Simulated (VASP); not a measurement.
# Be3Pd (I4/mmm) in VASP: a series of runs

The runs below take Be3Pd through single point, with r2SCAN.

All numbers are computed with VASP 6.6.1; they aren't measurements. Logs are shortened: lines on timing, memory, paths and dates and some standing lists are left out, and cuts for length are marked.

## Step 1: The cell of the first run

The structure is tetragonal, space group I4/mmm (No. 139). The conventional cell has a = 3.298 Å, b = 3.298 Å, c = 7.155 Å, α = 90.00°, β = 90.00°, γ = 90.00°. Within 3.1 Å of Be (site symmetry -4m2) lie 8 Be at 2.33 to 2.43 Å and 4 Pd at 2.43 Å. Be (site symmetry 4/mmm) has 4 Pd at 2.33 Å and 8 Be at 2.43 Å within 3.1 Å. Pd (site symmetry 4/mmm) has 12 Be at 2.33 to 2.43 Å within 3.1 Å.

## Step 2: Single point, r2SCAN

POSCAR

```
Be3Pd
1.0
   -1.6491646575      1.6491646575      3.5775496341
    1.6491646575     -1.6491646575      3.5775496341
    1.6491646575      1.6491646575     -3.5775496341
Be Pd
3 1
Direct
    0.7500000000      0.2500000000      0.5000000000
    0.2500000000      0.7500000000      0.5000000000
    0.5000000000      0.5000000000      0.0000000000
    0.0000000000      0.0000000000      0.0000000000
```

INCAR.step1

```
SYSTEM = Be3Pd
ALGO = Normal ; EDIFF = 1E-4
ENCUT = 520 ; GGA = PE
ISMEAR = -1 ; LASPH = .TRUE.
LCHARG = .FALSE. ; LREAL = .FALSE.
LWAVE = .TRUE. ; NBANDS = 16
NELM = 60 ; PREC = Accurate
SIGMA = 0.1
```

INCAR.step2

```
SYSTEM = Be3Pd
ALGO = Normal ; EDIFF = 1E-6
ENCUT = 520 ; ISIF = 2
ISMEAR = -1 ; ISTART = 1
LASPH = .TRUE. ; LCHARG = .FALSE.
LMIXTAU = .TRUE. ; LREAL = .FALSE.
LWAVE = .FALSE. ; METAGGA = R2SCAN
NBANDS = 16 ; NELM = 60
PREC = Accurate ; SIGMA = 0.1
```

KPOINTS

```
k-points
0
G
  10 10 10
  0 0 0
```

Potentials or basis: VASP PAW PBE potentials, release 64 (Be, Pd).

Started as:

```
$ cat potpaw_PBE.64/Be/POTCAR potpaw_PBE.64/Pd/POTCAR > POTCAR
$ cp INCAR.step1 INCAR
$ mpirun -np 1 vasp_std > vasp.out
$ cp INCAR.step2 INCAR
$ mpirun -np 1 vasp_std > vasp.out
```

OUTCAR:

```text
SYSTEM = Be3Pd
   EDIFF = 1E-6
   ENCUT = 520
   ISIF = 2
   ISMEAR = -1
   ISTART = 1
   LASPH = .TRUE.
   LREAL = .FALSE.
   METAGGA = R2SCAN
   NELM = 60
   PREC = Accurate

 ion  position               nearest neighbor table
   1  0.750  0.250  0.500-   2 2.33   2 2.33   2 2.33   2 2.33   4 2.43   4 2.43   4 2.43   4 2.43

   2  0.250  0.750  0.500-   1 2.33   1 2.33   1 2.33   1 2.33   4 2.43   4 2.43   4 2.43   4 2.43

   3  0.500  0.500  0.000-   4 2.33   4 2.33   4 2.33   4 2.33
   4  0.000  0.000  0.000-   3 2.33   3 2.33   3 2.33   3 2.33   2 2.43   1 2.43   2 2.43   2 2.43
                             1 2.43   1 2.43   2 2.43   1 2.43

  LATTYP: Found a body centered tetragonal cell.
 ALAT       =     3.2983293150
 C/A-ratio  =     2.1693101522

  Lattice vectors:

 A1 = (  -1.6491646575,   1.6491646575,   3.5775496341)
 A2 = (   1.6491646575,  -1.6491646575,   3.5775496341)
 A3 = (   1.6491646575,   1.6491646575,  -3.5775496341)

Analysis of symmetry for initial positions (statically):
=====================================================================
 Subroutine PRICEL returns:
 Original cell was already a primitive cell.

 Routine SETGRP: Setting up the symmetry group for a
 body centered tetragonal supercell.

 Subroutine GETGRP returns: Found 16 space group operations
 (whereof 16 operations were pure point group operations)
 out of a pool of 16 trial point group operations.

The static configuration has the point symmetry D_4h.

Analysis of symmetry for dynamics (positions and initial velocities):
=====================================================================
 Subroutine PRICEL returns:
 Original cell was already a primitive cell.

 Routine SETGRP: Setting up the symmetry group for a
 body centered tetragonal supercell.

 Subroutine GETGRP returns: Found 16 space group operations
 (whereof 16 operations were pure point group operations)
 out of a pool of 16 trial point group operations.

The dynamic configuration has the point symmetry D_4h.

 Subroutine INISYM returns: Found 16 space group operations
 (whereof 16 operations are pure point group operations),
 and found     1 'primitive' translations

----------------------------------------------------------------------------------------

                                     Primitive cell

  volume of cell :      38.9201

  direct lattice vectors                    reciprocal lattice vectors
    -1.649164658  1.649164658  3.577549634     0.000000000  0.303183795  0.139760465
     1.649164658 -1.649164658  3.577549634     0.303183795  0.000000000  0.139760465
     1.649164658  1.649164658 -3.577549634     0.303183795  0.303183795  0.000000000

  length of vectors
     4.270638069  4.270638069  4.270638069     0.333846374  0.333846374  0.428766635

  position of ions in fractional coordinates (direct lattice)
     0.750000000  0.250000000  0.500000000
     0.250000000  0.750000000  0.500000000
     0.500000000  0.500000000  0.000000000
     0.000000000  0.000000000  0.000000000

  ion indices of the primitive-cell ions
   primitive index   ion index
                 1           1
                 2           2
                 3           3
                 4           4

----------------------------------------------------------------------------------------

 KPOINTS: k-points

Automatic generation of k-mesh.
 Grid dimensions read from file:
 generate k-points for:   10   10   10

 Generating k-lattice:

  Cartesian coordinates                     Fractional coordinates (reciprocal lattice)
     0.000000000  0.030318380  0.013976046     0.100000000  0.000000000  0.000000000
     0.030318380  0.000000000  0.013976046     0.000000000  0.100000000  0.000000000
     0.030318380  0.030318380  0.000000000     0.000000000  0.000000000  0.100000000

  Length of vectors
     0.033384637  0.033384637  0.042876664

  Shift w.r.t. Gamma in fractional coordinates (k-lattice)
     0.000000000  0.000000000  0.000000000

 Subroutine IBZKPT returns following result:
 ===========================================

 Found    102 irreducible k-points:

 Following reciprocal coordinates:
            Coordinates               Weight
  0.000000  0.000000  0.000000      1.000000
  0.100000 -0.000000  0.000000      8.000000
  0.200000 -0.000000  0.000000      8.000000
  0.300000  0.000000  0.000000      8.000000
  0.400000 -0.000000  0.000000      8.000000
  0.500000  0.000000  0.000000      4.000000
[... 16 lines left out ...]
  0.300000  0.300000  0.000000      8.000000
  0.400000  0.300000 -0.000000     16.000000
 [... further k-points ...]
   k-points           NKPTS =    102   k-points in BZ     NKDIM =    102   number of bands    NBANDS=     16
   number of dos      NEDOS =    301   number of ions     NIONS =      4
   total plane-waves  NPLWV =  32768
   dimension x,y,z NGX =    32 NGY =   32 NGZ =   32
   dimension x,y,z NGXF=    64 NGYF=   64 NGZF=   64
   ions per type =               3   1
   NGX,Y,Z   is equivalent  to a cutoff of  12.46, 12.46, 12.46 a.u.
   NGXF,Y,Z  is equivalent  to a cutoff of  24.91, 24.91, 24.91 a.u.
 SYSTEM =  Be3Pd
   PREC   = accura    normal or accurate (medium, high low for compatibility)
   ISTART =      1    job   : 0-new  1-cont  2-samecut
   ICHARG =      0    charge: 1-file 2-atom 10-const
   ISPIN  =      1    spin polarized calculation?
   LNONCOLLINEAR =      F non collinear calculations
   LSORBIT =      F    spin-orbit coupling
   LASPH  =      T    aspherical Exc in radial PAW
   ENCUT  =  520.0 eV  38.22 Ry    6.18 a.u.   7.94  7.94  7.94*2*pi/ulx,y,z
   NELM   =     60;   NELMIN=  2; NELMDL=  0     # of ELM steps
   EDIFF  = 0.1E-05   stopping-criterion for ELM
   LREAL  =      F    real-space projection
   EDIFFG = 0.1E-04   stopping-criterion for IOM
   NSW    =      0    number of steps for IOM
   IBRION =     -1    ionic relax: 0-MD 1-quasi-New 2-CG
   NFREE  =      0    steps in history (QN), initial steepest desc. (CG)
   ISIF   =      2    stress and relaxation
   ISYM   =      2    0-nonsym 1-usesym 2-fastsym
   POTIM  = 0.5000    time-step for ionic-motion
   TEBEG  =    0.0;   TEEND  =   0.0 temperature during run
   PSTRESS=    0.0 pullay stress
   NELECT =      16.0000    total number of electrons
   NUPDOWN=      -1.0000    fix difference up-down
   EMIN   =  10.00;   EMAX   =-10.00  energy-range for DOS
   EFERMI =   0.00;   METHOD = LEGACY
   ISMEAR =    -1;   SIGMA  =   0.10  broadening in eV -4-tet -1-fermi 0-gaus
   EFERMI_NEDOS =   21; number of points for ismear=-14 and -15
   IALGO  =     38    algorithm
   IMIX   =      4    mixing-type and parameters
     AMIX     =   0.40;   BMIX     =  1.00
     AMIX_MAG =   1.60;   BMIX_MAG =  1.00
  volume/ion in A,a.u.               =       9.73        65.66
  Fermi-wavevector in a.u.,A,eV,Ry     =   1.217279  2.300324 20.160692  1.481769
  Thomas-Fermi vector in A             =   2.352605
   LORBIT       =      0    0 simple, 1 ext, 2 COOP (PROOUT), +10 PAW based schemes
   METAGGA = R2SCAN    functional components
   LHFCALC =     F    Hartree Fock is set to
   AEXX    =    0.0000 exact exchange contribution
   IVDW    =     0    specifies the selected vdW correction
   LEPSILON=     F    determine dielectric tensor
   LRPA    =     F    only Hartree local field effects (RPA)
 non-spin polarized calculation
  energy-cutoff  :      520.00
  volume of cell :       38.92
 maximum number of plane-waves:      1064
   NGX = 15   NGY = 15   NGZ = 15

 number of electron      15.9999999 magnetization

 Free energy of the ion-electron system (eV)
  ---------------------------------------------------
  ext. energy  EPLUGINS =         0.00000000
  ---------------------------------------------------
  free energy    TOTEN  =       -37.25052554 eV

  energy without entropy =      -37.22686466  energy(sigma->0) =      -37.23869510

 E-fermi :   8.2786     XC(G=0): -12.4749

 val. band max:        8.2758151506   @ k =  -0.4000  -0.4000   0.4000
 cond. band min:       8.3828704601   @ k =   0.2000   0.2000   0.0000
 fundamental gap:      0.1070553095
 Fermi energy:         8.2786403785

 k-point     1 :       0.0000    0.0000    0.0000
  band No.  band energies     occupation
      1      -2.5148      2.00000
      2       2.6931      2.00000
      3       3.0703      2.00000
      4       3.5473      2.00000
      5       3.5473      2.00000
      6       4.5672      2.00000
[... 8 lines left out ...]
     15      17.1264      0.00000
     16      20.8924      0.00000

 k-point     2 :       0.1000   -0.0000    0.0000
  band No.  band energies     occupation
      1      -2.3549      2.00000
      2       2.7204      2.00000
      3       3.0405      2.00000
      4       3.3561      2.00000
      5       3.6040      2.00000
      6       4.4183      2.00000
[... 8 lines left out ...]
     15      17.2786      0.00000
     16      20.0813      0.00000

 k-point     3 :       0.2000   -0.0000    0.0000
  band No.  band energies     occupation
      1      -1.8858      2.00000
      2       2.5923      2.00000
      3       2.7487      2.00000
      4       3.4540      2.00000
      5       3.7339      2.00000
      6       4.0917      2.00000
[... 8 lines left out ...]
     15      18.5266      0.00000
     16      18.8141      0.00000

 k-point     4 :       0.3000    0.0000    0.0000
  band No.  band energies     occupation
      1      -1.1456      2.00000
      2       2.1048      2.00000
      3       2.6098      2.00000
      4       3.6036      2.00000
      5       3.8136      2.00000
      6       4.0479      2.00000
[... 8 lines left out ...]
     15      17.9620      0.00000
     16      20.5728      0.00000
[... 324 lines left out ...]
 k-point    22 :      -0.2000    0.2000    0.0000
  band No.  band energies     occupation
      1      -1.4859      2.00000
      2       2.8756      2.00000
      3       3.0291      2.00000
      4       3.1525      2.00000
      5       3.3531      2.00000
      6       3.6757      2.00000
[... 8 lines left out ...]
     15      19.0487      0.00000
     16      19.8927      0.00000

 k-point    23 :       0.3000    0.3000    0.0000
  band No.  band energies     occupation
      1       0.4737      2.00000
      2       1.9326      2.00000
      3       3.1072      2.00000
      4       3.1666      2.00000
      5       3.6224      2.00000
      6       3.9173      2.00000
[... 8 lines left out ...]
     15      19.7976      0.00000
     16      20.8110      0.00000

 k-point    24 :       0.4000    0.3000   -0.0000
  band No.  band energies     occupation
      1       1.2381      2.00000
      2       1.5693      2.00000
      3       3.0703      2.00000
      4       3.3407      2.00000
      5       3.7140      2.00000
      6       4.0215      2.00000
[... 8 lines left out ...]
     15      20.9315      0.00000
     16      21.5163      0.00000

 [... further k-points ...]

------------------------ aborting loop because EDIFF is reached ----------------------------------------

  FORCE on cell =-STRESS in cart. coord.  units (eV):
  Direction    XX          YY          ZZ          XY          YZ          ZX
  --------------------------------------------------------------------------------------
  -------------------------------------------------------------------------------------
  Total        0.4796656      0.4796656      0.4657167      0.0000000      0.0000000     -0.0000000
  in kB       19.7458326     19.7458326     19.1716139      0.0000000      0.0000000     -0.0000000
  external PRESSURE =      19.5544264 kB  Pullay stress =       0.0000000 kB

 VOLUME and BASIS-vectors are now :
 -----------------------------------------------------------------------------
  energy-cutoff  :      520.00
  volume of cell :       38.92
      direct lattice vectors                 reciprocal lattice vectors
    -1.649164658  1.649164658  3.577549634     0.000000000  0.303183795  0.139760465
     1.649164658 -1.649164658  3.577549634     0.303183795  0.000000000  0.139760465
     1.649164658  1.649164658 -3.577549634     0.303183795  0.303183795  0.000000000

 POSITION                                       TOTAL-FORCE (eV/Angst)
 -----------------------------------------------------------------------------------
      0.00000      1.64916      1.78877        -0.000000     -0.000000     -0.000000
      1.64916      0.00000      1.78877         0.000000     -0.000000      0.000000
      0.00000      0.00000      3.57755        -0.000000      0.000000     -0.000000
      0.00000      0.00000      0.00000        -0.000000      0.000000     -0.000000
 -----------------------------------------------------------------------------------
    total drift:                                0.000000     -0.000000     -0.000000

  FREE ENERGIE OF THE ION-ELECTRON SYSTEM (eV)
  ---------------------------------------------------
  free  energy   TOTEN  =       -37.2505255445 eV

  energy  without entropy=      -37.2268646576  energy(sigma->0) =      -37.23869510
```

It took 2.1 min on 1 thread of AMD EPYC 9R45 (Zen 5), shared host; peak memory 0.19 GiB.

What came out:

| Item | Value |
| --- | --- |
| Free energy | -37.2505 eV |
| Pressure | 2.0 GPa |
| Band gap on the k mesh | zero (bands 8 and 9 overlap by 5.22 eV) |

Levels at points of the mesh, in eV from the Fermi level:
```csv
k point,band 5,band 6,band 7,band 8,band 9,band 10,band 11,band 12
"(0.00, 0.00, 0.00)",-4.73,-3.71,-1.97,3.65,3.65,4.33,4.33,6.07
"(0.50, 0.00, 0.00)",-4.32,-4.00,-2.47,-1.02,1.57,4.63,5.98,7.70
"(0.50, 0.50, 0.00)",-4.05,-3.72,-2.91,-2.78,-1.13,3.97,4.04,6.41
"(0.50, 0.50, 0.50)",-3.85,-3.85,-3.66,-0.27,-0.27,6.98,8.43,8.89
```

Caveat: the PAW data sets were made with another functional, which shifts forces and pressure a little.

## Step 3: Single point, r2SCAN

This run uses another cell than the first one, of 9.93 Å³/atom.

POSCAR

```
Be3Pd
1.0
   -1.6603080000      1.6603080000      3.6017230000
    1.6603080000     -1.6603080000      3.6017230000
    1.6603080000      1.6603080000     -3.6017230000
Be Pd
3 1
Direct
    0.7500000000      0.2500000000      0.5000000000
    0.2500000000      0.7500000000      0.5000000000
    0.5000000000      0.5000000000      0.0000000000
    0.0000000000      0.0000000000      0.0000000000
```

INCAR.step1

```
PREC     = Accurate       # precision mode
ENCUT    = 520            # plane-wave cutoff, eV
ISMEAR   = -1             # smearing method
SIGMA    = 0.1            # smearing width, eV
LREAL    = False          # projectors in reciprocal space
LASPH    = True           # aspherical terms in the spheres
NELM     = 80             # most SCF steps
NBANDS   = 16             # bands
GGA      = PE             # functional
ALGO     = Normal         # electronic algorithm
EDIFF    = 1E-4           # SCF threshold, eV
LWAVE    = True           # write WAVECAR
LCHARG   = False          # write CHGCAR
```

INCAR.step2

```
PREC     = Accurate       # precision mode
ENCUT    = 520            # plane-wave cutoff, eV
EDIFF    = 1E-6           # SCF threshold, eV
ISMEAR   = -1             # smearing method
SIGMA    = 0.1            # smearing width, eV
LREAL    = False          # projectors in reciprocal space
LASPH    = True           # aspherical terms in the spheres
NELM     = 80             # most SCF steps
ALGO     = Normal         # electronic algorithm
ISIF     = 2              # what is computed and relaxed
LWAVE    = False          # write WAVECAR
LCHARG   = True           # write CHGCAR
METAGGA  = R2SCAN         # meta-GGA
LMIXTAU  = True         
LELF     = True           # ELF
LVHAR    = True         
NBANDS   = 16             # bands
ISTART   = 1
```

KPOINTS

```
Automatic mesh
0
Gamma
  10 10 10
```

Potentials or basis: VASP PAW PBE potentials, release 64 (Be, Pd).

Started as:

```
$ cat potpaw_PBE.64/Be/POTCAR potpaw_PBE.64/Pd/POTCAR > POTCAR
$ cp INCAR.step1 INCAR
$ mpirun -np 1 vasp_std > vasp.out
$ cp INCAR.step2 INCAR
$ mpirun -np 1 vasp_std > vasp.out
```

It took 2.5 min on 1 thread of AMD EPYC 9R45 (Zen 5), shared host; peak memory 0.2 GiB.

It converged, with:

```
Free energy            : -37.2522 eV
Pressure               : -1.3 GPa
Band gap on the k mesh : zero (bands 8 and 9 overlap by 5.18 eV)
```

Levels at points of the mesh, in eV from the Fermi level:
```csv
k point,band 5,band 6,band 7,band 8,band 9,band 10,band 11,band 12
"(0.00, 0.00, 0.00)",-4.64,-3.65,-1.91,3.63,3.63,4.27,4.27,6.02
"(0.50, 0.00, 0.00)",-4.23,-3.93,-2.44,-1.00,1.53,4.60,5.89,7.62
"(0.50, 0.50, 0.00)",-4.00,-3.64,-2.87,-2.72,-1.13,3.86,3.92,6.34
"(0.50, 0.50, 0.50)",-3.78,-3.78,-3.60,-0.24,-0.24,6.89,8.36,8.81
```

Caveat: the PAW data sets were made with another functional, which shifts forces and pressure a little.

(Continued in part 2 of 2.)

The gap in the log of VASP goes by the Fermi energy; the results here count the filled bands.